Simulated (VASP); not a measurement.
# Au (Fm-3m) in VASP: notebook

One crystal, Au, is run at these levels: PBE; tasks: single point.

Program: VASP 6.6.1. These are calculated values, not measurements. Logs are shortened: lines on timing, memory, paths and dates and some standing lists are left out, and cuts for length are marked.

## Step 1: Starting point

Symmetry: Fm-3m, No. 225, cubic system. The conventional cell has a = 3.987 Å, b = 3.987 Å, c = 3.987 Å, α = 90.00°, β = 90.00°, γ = 90.00°. Au (site symmetry m-3m) is surrounded by 12 Au at 2.82 Å.

## Step 2: Single point, PBE

The input, INCAR:

```
SYSTEM = Au
PREC = Accurate ; ENCUT = 520
EDIFF = 1E-6 ; ISMEAR = -1
SIGMA = 0.05 ; LREAL = .FALSE.
LASPH = .TRUE. ; NELM = 80
ALGO = Normal ; ISIF = 2
LWAVE = .FALSE. ; LCHARG = .TRUE.
GGA = PE ; LELF = .TRUE.
LVHAR = .TRUE. ; NBANDS = 12
```

The input, KPOINTS:

```
regular mesh
0
G
  13 13 13
  0 0 0
```

The input, POSCAR:

```
Au
1.0
    0.0000000000      1.9934577312      1.9934577312
    1.9934577312      0.0000000000      1.9934577312
    1.9934577312      1.9934577312      0.0000000000
Au
1
Direct
    0.0000000000      0.0000000000      0.0000000000
```

Potentials or basis: VASP PAW PBE potentials, release 64 (Au).

Command:

```bash
$ cat potpaw_PBE.64/Au/POTCAR > POTCAR
$ mpirun -np 1 vasp_std > vasp.out
```

OUTCAR:

```text
SYSTEM = Au
   PREC = Accurate
   ENCUT = 520
   EDIFF = 1E-6
   ISMEAR = -1
   LREAL = .FALSE.
   LASPH = .TRUE.
   NELM = 80
   ISIF = 2
   GGA = PE

 ion  position               nearest neighbor table
   1  0.000  0.000  0.000-

  LATTYP: Found a face centered cubic cell.
 ALAT       =     3.9869154624

  Lattice vectors:

 A1 = (   0.0000000000,   1.9934577312,   1.9934577312)
 A2 = (   1.9934577312,   0.0000000000,   1.9934577312)
 A3 = (   1.9934577312,   1.9934577312,   0.0000000000)

Analysis of symmetry for initial positions (statically):
=====================================================================
 Subroutine PRICEL returns:
 Original cell was already a primitive cell.

 Routine SETGRP: Setting up the symmetry group for a
 face centered cubic supercell.

 Subroutine GETGRP returns: Found 48 space group operations
 (whereof 48 operations were pure point group operations)
 out of a pool of 48 trial point group operations.

The static configuration has the point symmetry O_h .

Analysis of symmetry for dynamics (positions and initial velocities):
=====================================================================
 Subroutine PRICEL returns:
 Original cell was already a primitive cell.

 Routine SETGRP: Setting up the symmetry group for a
 face centered cubic supercell.

 Subroutine GETGRP returns: Found 48 space group operations
 (whereof 48 operations were pure point group operations)
 out of a pool of 48 trial point group operations.

The dynamic configuration has the point symmetry O_h .

 Subroutine INISYM returns: Found 48 space group operations
 (whereof 48 operations are pure point group operations),
 and found     1 'primitive' translations

----------------------------------------------------------------------------------------

                                     Primitive cell

  volume of cell :      15.8435

  direct lattice vectors                    reciprocal lattice vectors
     0.000000000  1.993457731  1.993457731    -0.250820467  0.250820467  0.250820467
     1.993457731  0.000000000  1.993457731     0.250820467 -0.250820467  0.250820467
     1.993457731  1.993457731  0.000000000     0.250820467  0.250820467 -0.250820467

  length of vectors
     2.819174959  2.819174959  2.819174959     0.434433793  0.434433793  0.434433793

  position of ions in fractional coordinates (direct lattice)
     0.000000000  0.000000000  0.000000000

  ion indices of the primitive-cell ions
   primitive index   ion index
                 1           1

----------------------------------------------------------------------------------------

 KPOINTS: regular mesh

Automatic generation of k-mesh.
 Grid dimensions read from file:
 generate k-points for:   13   13   13

 Generating k-lattice:

  Cartesian coordinates                     Fractional coordinates (reciprocal lattice)
    -0.019293882  0.019293882  0.019293882     0.076923077  0.000000000  0.000000000
     0.019293882 -0.019293882  0.019293882     0.000000000  0.076923077  0.000000000
     0.019293882  0.019293882 -0.019293882     0.000000000  0.000000000  0.076923077

  Length of vectors
     0.033417984  0.033417984  0.033417984

  Shift w.r.t. Gamma in fractional coordinates (k-lattice)
     0.000000000  0.000000000  0.000000000

 Subroutine IBZKPT returns following result:
 ===========================================

 Found     84 irreducible k-points:

 Following reciprocal coordinates:
            Coordinates               Weight
  0.000000  0.000000  0.000000      1.000000
  0.076923  0.000000  0.000000      8.000000
  0.153846  0.000000  0.000000      8.000000
  0.230769  0.000000  0.000000      8.000000
  0.307692  0.000000  0.000000      8.000000
  0.384615  0.000000  0.000000      8.000000
[... 16 lines left out ...]
  0.384615  0.153846  0.000000     24.000000
  0.461538  0.153846  0.000000     24.000000
 [... further k-points ...]
   k-points           NKPTS =     84   k-points in BZ     NKDIM =     84   number of bands    NBANDS=     12
   number of dos      NEDOS =    301   number of ions     NIONS =      1
   total plane-waves  NPLWV =  13824
   dimension x,y,z NGX =    24 NGY =   24 NGZ =   24
   dimension x,y,z NGXF=    48 NGYF=   48 NGZF=   48
   ions per type =               1
   NGX,Y,Z   is equivalent  to a cutoff of  14.15, 14.15, 14.15 a.u.
   NGXF,Y,Z  is equivalent  to a cutoff of  28.31, 28.31, 28.31 a.u.
 SYSTEM =  Au
   PREC   = accura    normal or accurate (medium, high low for compatibility)
   ISTART =      0    job   : 0-new  1-cont  2-samecut
   ICHARG =      2    charge: 1-file 2-atom 10-const
   ISPIN  =      1    spin polarized calculation?
   LNONCOLLINEAR =      F non collinear calculations
   LSORBIT =      F    spin-orbit coupling
   LASPH  =      T    aspherical Exc in radial PAW
   ENCUT  =  520.0 eV  38.22 Ry    6.18 a.u.   5.24  5.24  5.24*2*pi/ulx,y,z
   NELM   =     80;   NELMIN=  2; NELMDL= -5     # of ELM steps
   EDIFF  = 0.1E-05   stopping-criterion for ELM
   LREAL  =      F    real-space projection
   EDIFFG = 0.1E-04   stopping-criterion for IOM
   NSW    =      0    number of steps for IOM
   IBRION =     -1    ionic relax: 0-MD 1-quasi-New 2-CG
   NFREE  =      0    steps in history (QN), initial steepest desc. (CG)
   ISIF   =      2    stress and relaxation
   ISYM   =      2    0-nonsym 1-usesym 2-fastsym
   POTIM  = 0.5000    time-step for ionic-motion
   TEBEG  =    0.0;   TEEND  =   0.0 temperature during run
   PSTRESS=    0.0 pullay stress
   NELECT =      11.0000    total number of electrons
   NUPDOWN=      -1.0000    fix difference up-down
   EMIN   =  10.00;   EMAX   =-10.00  energy-range for DOS
   EFERMI =   0.00;   METHOD = LEGACY
   ISMEAR =    -1;   SIGMA  =   0.05  broadening in eV -4-tet -1-fermi 0-gaus
   EFERMI_NEDOS =   21; number of points for ismear=-14 and -15
   IALGO  =     38    algorithm
   IMIX   =      4    mixing-type and parameters
     AMIX     =   0.40;   BMIX     =  1.00
     AMIX_MAG =   1.60;   BMIX_MAG =  1.00
  volume/ion in A,a.u.               =      15.84       106.92
  Fermi-wavevector in a.u.,A,eV,Ry     =   1.449624  2.739392 28.591414  2.101410
  Thomas-Fermi vector in A             =   2.567329
   LORBIT       =      0    0 simple, 1 ext, 2 COOP (PROOUT), +10 PAW based schemes
   GGA     = PE    functional components
   LHFCALC =     F    Hartree Fock is set to
   AEXX    =    0.0000 exact exchange contribution
   IVDW    =     0    specifies the selected vdW correction
   LEPSILON=     F    determine dielectric tensor
   LRPA    =     F    only Hartree local field effects (RPA)
 non-spin polarized calculation
  energy-cutoff  :      520.00
  volume of cell :       15.84
 maximum number of plane-waves:       444
 NGX is ok and might be reduce to    24
   NGX = 11   NGY = 11   NGZ = 11

 number of electron      11.0000002 magnetization

 Free energy of the ion-electron system (eV)
  ---------------------------------------------------
  ext. energy  EPLUGINS =         0.00000000
  ---------------------------------------------------
  free energy    TOTEN  =        -3.08244970 eV

  energy without entropy =       -3.08046566  energy(sigma->0) =       -3.08145768

 E-fermi :  10.8202     XC(G=0): -13.1594

 val. band max:       10.7651291032   @ k =   0.4615   0.3846   0.0000
 cond. band min:      10.8347224750   @ k =   0.4615   0.3077   0.0000
 fundamental gap:      0.0695933718
 Fermi energy:        10.8202140593

 k-point     1 :       0.0000    0.0000    0.0000
  band No.  band energies     occupation
      1       0.0867      2.00000
      2       5.6313      2.00000
      3       5.6313      2.00000
      4       5.6313      2.00000
      5       7.3520      2.00000
      6       7.3520      2.00000
      7      25.1340      0.00000
      8      29.5571      0.00000
      9      29.5571      0.00000
     10      29.5571      0.00000
     11      34.7053      0.00000
     12      40.2179      0.00000

 k-point     2 :       0.0769    0.0000    0.0000
  band No.  band energies     occupation
      1       0.3067      2.00000
      2       5.5543      2.00000
      3       5.7093      2.00000
      4       5.7093      2.00000
      5       7.3156      2.00000
      6       7.3156      2.00000
      7      25.4175      0.00000
      8      28.3210      0.00000
      9      29.8482      0.00000
     10      29.8482      0.00000
     11      35.7377      0.00000
     12      38.1270      0.00000

 k-point     3 :       0.1538    0.0000    0.0000
  band No.  band energies     occupation
      1       0.9277      2.00000
      2       5.3949      2.00000
      3       5.8800      2.00000
      4       5.8800      2.00000
      5       7.2788      2.00000
      6       7.2788      2.00000
      7      25.6801      0.00000
      8      26.3742      0.00000
      9      30.6418      0.00000
     10      30.6418      0.00000
     11      34.2653      0.00000
     12      36.7376      0.00000

 k-point     4 :       0.2308    0.0000    0.0000
  band No.  band energies     occupation
      1       1.7828      2.00000
      2       5.3878      2.00000
      3       5.9552      2.00000
      4       5.9552      2.00000
      5       7.4414      2.00000
      6       7.4414      2.00000
      7      23.1306      0.00000
      8      26.4821      0.00000
      9      31.5143      0.00000
     10      31.5143      0.00000
     11      33.0147      0.00000
     12      34.6535      0.00000

 k-point     5 :       0.3077    0.0000    0.0000
  band No.  band energies     occupation
      1       2.4688      2.00000
      2       5.8499      2.00000
      3       5.8499      2.00000
      4       5.9855      2.00000
      5       7.8691      2.00000
      6       7.8691      2.00000
      7      20.1091      0.00000
      8      25.8698      0.00000
      9      30.8779      0.00000
     10      30.8779      0.00000
     11      33.9432      0.00000
     12      34.5718      0.00000
[... 228 lines left out ...]
      1       1.8976      2.00000
      2       4.8094      2.00000
      3       6.1943      2.00000
      4       6.4128      2.00000
      5       6.8557      2.00000
      6       7.7813      2.00000
      7      25.5708      0.00000
      8      27.2487      0.00000
      9      28.0318      0.00000
     10      29.2188      0.00000
     11      32.6437      0.00000
     12      35.9455      0.00000

 k-point    22 :       0.3077    0.1538    0.0000
  band No.  band energies     occupation
      1       2.7065      2.00000
      2       4.7579      2.00000
      3       5.8538      2.00000
      4       6.4663      2.00000
      5       7.6312      2.00000
      6       8.1156      2.00000
      7      22.5776      0.00000
      8      26.9780      0.00000
      9      27.3880      0.00000
     10      29.3357      0.00000
     11      32.9180      0.00000
     12      35.8098      0.00000

 k-point    23 :       0.3846    0.1538    0.0000
  band No.  band energies     occupation
      1       3.1994      2.00000
      2       5.1852      2.00000
      3       5.5783      2.00000
      4       6.3515      2.00000
      5       8.5206      2.00000
      6       8.8138      2.00000
      7      19.3650      0.00000
      8      26.0550      0.00000
      9      26.8289      0.00000
     10      28.6093      0.00000
     11      35.1083      0.00000
     12      35.9981      0.00000

 k-point    24 :       0.4615    0.1538    0.0000
  band No.  band energies     occupation
      1       3.3006      2.00000
      2       5.2537      2.00000
      3       6.1400      2.00000
      4       6.1978      2.00000
      5       8.7578      2.00000
      6      10.4150      1.99940
      7      16.3370      0.00000
      8      25.2133      0.00000
      9      26.6641      0.00000
     10      27.5229      0.00000
     11      36.3884      0.00000
     12      37.6065      0.00000

 [... further k-points ...]
[... 5 lines left out ...]
  --------------------------------------------------------------------------------------
  -------------------------------------------------------------------------------------
  Total        2.4501969      2.4501969      2.4501969     -0.0000000      0.0000000     -0.0000000
  in kB      247.7767082    247.7767082    247.7767082     -0.0000000      0.0000000     -0.0000000
  external PRESSURE =     247.7767082 kB  Pullay stress =       0.0000000 kB

 VOLUME and BASIS-vectors are now :
 -----------------------------------------------------------------------------
  energy-cutoff  :      520.00
  volume of cell :       15.84
      direct lattice vectors                 reciprocal lattice vectors
     0.000000000  1.993457731  1.993457731    -0.250820467  0.250820467  0.250820467
     1.993457731  0.000000000  1.993457731     0.250820467 -0.250820467  0.250820467
     1.993457731  1.993457731  0.000000000     0.250820467  0.250820467 -0.250820467

 POSITION                                       TOTAL-FORCE (eV/Angst)
 -----------------------------------------------------------------------------------
      0.00000      0.00000      0.00000        -0.000000     -0.000000      0.000000
 -----------------------------------------------------------------------------------
    total drift:                               -0.000000     -0.000000     -0.000000

  FREE ENERGIE OF THE ION-ELECTRON SYSTEM (eV)
  ---------------------------------------------------
  free  energy   TOTEN  =        -3.0824496952 eV

  energy  without entropy=       -3.0804656594  energy(sigma->0) =       -3.08145768
```

Run time: 11 s. Hardware: 1 thread of Intel Xeon Platinum 8375C at 2.90GHz (Ice Lake), shared host; peak memory 0.15 GiB.

Results:

```
Free energy            : -3.0824 eV
Pressure               : 24.8 GPa
Band gap on the k mesh : none (metal or under the smearing width)
```

Caveat: so large a pressure means that the cell lies far from this level's equilibrium, or that cutoff or potentials fall short.

## Step 3: Single point, PBE

This run uses another cell than the first one, of 17.87 Å³/atom, 1.128 times its volume.

The input, INCAR:

```
SYSTEM = Au
PREC     = Accurate       ! precision mode
ENCUT    = 520            ! plane-wave cutoff, eV
EDIFF    = 1E-6           ! SCF threshold, eV
ISMEAR   = -1             ! smearing method
SIGMA    = 0.05           ! smearing width, eV
LREAL    = .False.        ! projectors in reciprocal space
LASPH    = .True.         ! aspherical terms in the spheres
NELM     = 100            ! most SCF steps
ALGO     = Normal         ! electronic algorithm
ISIF     = 2              ! what is computed and relaxed
LWAVE    = .False.        ! write WAVECAR
LCHARG   = .False.        ! write CHGCAR
GGA      = PE             ! functional
NBANDS   = 12             ! bands
```

The input, KPOINTS:

```
Automatic mesh
0
Gamma
  13 13 13
  0 0 0
```

The input, POSCAR:

```
Au
1.0
    0.0000000000      2.0749120936      2.0749120936
    2.0749120936      0.0000000000      2.0749120936
    2.0749120936      2.0749120936      0.0000000000
Au
1
Direct
    0.0000000000      0.0000000000      0.0000000000
```

Potentials or basis: VASP PAW PBE potentials, release 64 (Au).

Command:

```bash
$ cat potpaw_PBE.64/Au/POTCAR > POTCAR
$ mpirun -np 1 vasp_std > vasp.out
```

Wall time 9.7 s (1 thread of Intel Xeon Platinum 8375C at 2.90GHz (Ice Lake), shared host); peak memory 0.15 GiB.

The run converged. Its results:

```
Free energy            : -3.2226 eV
Pressure               : 0.3 GPa
Band gap on the k mesh : none (metal or under the smearing width)
```

Levels at points of the mesh, in eV from the Fermi level:
| k point | band 3 | band 4 | band 5 | band 6 | band 7 | band 8 | band 9 | band 10 |
| --- | --- | --- | --- | --- | --- | --- | --- | --- |
| (0.00, 0.00, 0.00) | -4.56 | -4.56 | -3.16 | -3.16 | 14.47 | 18.20 | 18.20 | 18.20 |
